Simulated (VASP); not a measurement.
# YbRh (Pm-3m) in VASP: further runs, part 2 of 2

VASP 6.6.1.

## 3. Single point, r2SCAN

Contents of POSCAR:

```
YbRh
1.0
    3.3207540000      0.0000000000      0.0000000000
    0.0000000000      3.3207540000      0.0000000000
    0.0000000000      0.0000000000      3.3207540000
Yb Rh
1 1
Direct
    0.5000000000      0.5000000000      0.5000000000
    0.0000000000      0.0000000000      0.0000000000
```

Contents of INCAR.step1:

```
SYSTEM = YbRh
  ALGO = Normal
  EDIFF = 1E-5
  ENCUT = 800
  GGA = PE
  GGA_COMPAT = .False.
  ISMEAR = -1
  LASPH = .True.
  LCHARG = .False.
  LMAXMIX = 6
  LREAL = .False.
  LWAVE = .True.
  NBANDS = 26
  NELM = 200
  PREC = Accurate
  SIGMA = 0.1
```

Contents of INCAR.step2:

```
SYSTEM = YbRh
  ALGO = Normal
  EDIFF = 1E-6
  ENCUT = 800
  GGA_COMPAT = .False.
  ISIF = 2
  ISMEAR = -1
  ISTART = 1
  LASPH = .True.
  LCHARG = .True.
  LELF = .True.
  LMAXMIX = 6
  LMIXTAU = .True.
  LREAL = .False.
  LVHAR = .True.
  LWAVE = .False.
  METAGGA = R2SCAN
  NBANDS = 26
  NELM = 200
  PREC = Accurate
  SIGMA = 0.1
```

Contents of KPOINTS:

```
k-points
0
Gamma
  6 6 6
  0 0 0
```

Potentials or basis: VASP PAW PBE potentials, release 64 (Yb, Rh_pv).

Launch:

```sh
$ cat potpaw_PBE.64/Yb/POTCAR potpaw_PBE.64/Rh_pv/POTCAR > POTCAR
$ cp INCAR.step1 INCAR
$ mpirun -np 1 vasp_std > vasp.out
$ cp INCAR.step2 INCAR
$ mpirun -np 1 vasp_std > vasp.out
```

OUTCAR:

```text
SYSTEM = YbRh
   EDIFF = 1E-6
   ENCUT = 800
   ISIF = 2
   ISMEAR = -1
   ISTART = 1
   LASPH = .True.
   LREAL = .False.
   METAGGA = R2SCAN
   NELM = 200
   PREC = Accurate

 ion  position               nearest neighbor table
   1  0.500  0.500  0.500-   2 2.88   2 2.88   2 2.88   2 2.88   2 2.88   2 2.88   2 2.88   2 2.88

   2  0.000  0.000  0.000-   1 2.88   1 2.88   1 2.88   1 2.88   1 2.88   1 2.88   1 2.88   1 2.88

  LATTYP: Found a simple cubic cell.
 ALAT       =     3.3207540000

  Lattice vectors:

 A1 = (   3.3207540000,   0.0000000000,   0.0000000000)
 A2 = (   0.0000000000,   3.3207540000,   0.0000000000)
 A3 = (   0.0000000000,   0.0000000000,   3.3207540000)

Analysis of symmetry for initial positions (statically):
=====================================================================
 Subroutine PRICEL returns:
 Original cell was already a primitive cell.

 Routine SETGRP: Setting up the symmetry group for a
 simple cubic supercell.

 Subroutine GETGRP returns: Found 48 space group operations
 (whereof 48 operations were pure point group operations)
 out of a pool of 48 trial point group operations.

The static configuration has the point symmetry O_h .
[... 152 lines left out ...]
  free energy    TOTEN  =       -61.08149280 eV

  energy without entropy =      -60.91741621  energy(sigma->0) =      -60.99945451

 E-fermi :   5.8903     XC(G=0): -13.4937

 val. band max:        5.8567677049   @ k =   0.5000   0.1667   0.1667
 cond. band min:       6.3494474334   @ k =   0.5000   0.5000   0.3333
 fundamental gap:      0.4926797285
 Fermi energy:         5.8902553281

 k-point     1 :       0.0000    0.0000    0.0000
  band No.  band energies     occupation
      1     -46.9237      2.00000
      2     -41.2454      2.00000
      3     -41.2454      2.00000
      4     -41.2454      2.00000
      5     -18.3537      2.00000
      6     -18.3537      2.00000
[... 569 lines left out ...]
     25      15.8452      0.00000
     26      16.8537      0.00000

------------------------ aborting loop because EDIFF is reached ----------------------------------------

  FORCE on cell =-STRESS in cart. coord.  units (eV):
  Direction    XX          YY          ZZ          XY          YZ          ZX
  --------------------------------------------------------------------------------------
  -------------------------------------------------------------------------------------
  Total        0.6920130      0.6920130      0.6920130      0.0000000      0.0000000      0.0000000
  in kB       30.2771325     30.2771325     30.2771325      0.0000000      0.0000000      0.0000000
  external PRESSURE =      30.2771325 kB  Pullay stress =       0.0000000 kB

 VOLUME and BASIS-vectors are now :
 -----------------------------------------------------------------------------
  energy-cutoff  :      800.00
  volume of cell :       36.62
      direct lattice vectors                 reciprocal lattice vectors
     3.320754000  0.000000000  0.000000000     0.301136429  0.000000000  0.000000000
     0.000000000  3.320754000  0.000000000     0.000000000  0.301136429  0.000000000
     0.000000000  0.000000000  3.320754000     0.000000000  0.000000000  0.301136429

 POSITION                                       TOTAL-FORCE (eV/Angst)
 -----------------------------------------------------------------------------------
      1.66038      1.66038      1.66038         0.000000      0.000000      0.000000
      0.00000      0.00000      0.00000         0.000000      0.000000      0.000000
 -----------------------------------------------------------------------------------
    total drift:                                0.000000      0.000000     -0.000000

  FREE ENERGIE OF THE ION-ELECTRON SYSTEM (eV)
  ---------------------------------------------------
  free  energy   TOTEN  =       -61.0814928032 eV

  energy  without entropy=      -60.9174162137  energy(sigma->0) =      -60.99945451
```

OUTCAR.step1:

```text
SYSTEM = YbRh
   EDIFF = 1E-5
   ENCUT = 800
   GGA = PE
   ISMEAR = -1
   LASPH = .True.
   LREAL = .False.
[... 794 lines left out ...]
      1.66038      1.66038      1.66038         0.000000      0.000000      0.000000
      0.00000      0.00000      0.00000         0.000000      0.000000      0.000000
 -----------------------------------------------------------------------------------
    total drift:                                0.000000      0.000000     -0.000000

  FREE ENERGIE OF THE ION-ELECTRON SYSTEM (eV)
  ---------------------------------------------------
  free  energy   TOTEN  =       -11.9529698026 eV

  energy  without entropy=      -11.7893665179  energy(sigma->0) =      -11.87116816
```

Wall time 2.9 min (1 thread of Intel Xeon (Emerald Rapids), shared host); peak memory 0.23 GiB.

Results:

| Item | Value |
| --- | --- |
| Free energy | -61.0815 eV |
| Pressure | 3.0 GPa |
| Band gap on the k mesh | zero (an odd number of electrons rules out a gap without spin polarisation) |

Caveat: the cell stands under pressure; the PAW data sets were made with another functional, which shifts forces and pressure a little; spin-orbit coupling is left out, which moves the levels of the heavy elements.

## 4. Single point, r2SCAN

POSCAR is that of step 3.

Contents of INCAR.step1:

```
SYSTEM = YbRh
PREC = Accurate ; ENCUT = 800
ISMEAR = -1 ; SIGMA = 0.1
LREAL = .False. ; LASPH = .True.
NELM = 200 ; NBANDS = 26
GGA = PE ; ALGO = Normal
EDIFF = 1E-5 ; LWAVE = .True.
LCHARG = .False. ; GGA_COMPAT = .False.
LMAXMIX = 6
```

Contents of INCAR.step2:

```
SYSTEM = YbRh
PREC = Accurate ; ENCUT = 800
EDIFF = 1E-6 ; ISMEAR = -1
SIGMA = 0.1 ; LREAL = .False.
LASPH = .True. ; NELM = 200
ALGO = Normal ; ISIF = 2
LWAVE = .False. ; LCHARG = .False.
METAGGA = R2SCAN ; LMIXTAU = .True.
NBANDS = 26 ; ISTART = 1
GGA_COMPAT = .False. ; LMAXMIX = 6
```

Contents of KPOINTS:

```
regular mesh
0
Gamma
  3 3 3
  0 0 0
```

Launch:

```sh
$ cat potpaw_PBE.64/Yb/POTCAR potpaw_PBE.64/Rh_pv/POTCAR > POTCAR
$ cp INCAR.step1 INCAR
$ mpirun -np 1 vasp_std > vasp.out
$ cp INCAR.step2 INCAR
$ mpirun -np 1 vasp_std > vasp.out
```

Run time: 2.9 min. Hardware: 1 thread of Intel Xeon 8481C, shared host; peak memory 0.2 GiB.

It converged, with:

```
Free energy            : -61.2215 eV
Pressure               : 3.1 GPa
Band gap on the k mesh : zero (an odd number of electrons rules out a gap without spin polarisation)
```

Levels at points of the mesh, in eV from the Fermi level:
```
           k point  band 18  band 19  band 20  band 21  band 22  band 23
(0.00, 0.00, 0.00)    -0.51    -0.51    -0.51     4.36     4.36     9.06
```

Caveat: the k points lie up to 0.63 Å⁻¹ apart, too coarse for converged energies and pressures of a metal; the PAW data sets were made with another functional, which shifts forces and pressure a little; spin-orbit coupling is left out, which moves the levels of the heavy elements. Spin polarisation is off, so any magnetic state and its effect on volume and gap are missing.

## 5. The runs side by side

| k mesh | gap on the mesh (eV) | pressure (GPa) |
| --- | --- | --- |
| 5 × 5 × 5 | none | 4.0 |
| 6 × 6 × 6 | none | 3.0 |
| 3 × 3 × 3 | none | 3.1 |

Alike in all rows: task single point; level r2SCAN; potentials or basis VASP PAW PBE potentials, release 64 (Yb, Rh_pv); no spin polarisation; cell as given; cutoff (eV) 800; smearing fermi-dirac 0.1 eV.

Caveats: some runs use coarse meshes; the PAW data sets were made with another functional, which shifts forces and pressure a little; spin-orbit coupling is left out, which moves the levels of the heavy elements; the cell stands under pressure (at least some runs).

Total energies depend on the potentials used, so only differences within one code and one set of settings carry meaning.

The gap in the log of VASP goes by the Fermi energy; the results here count the filled bands.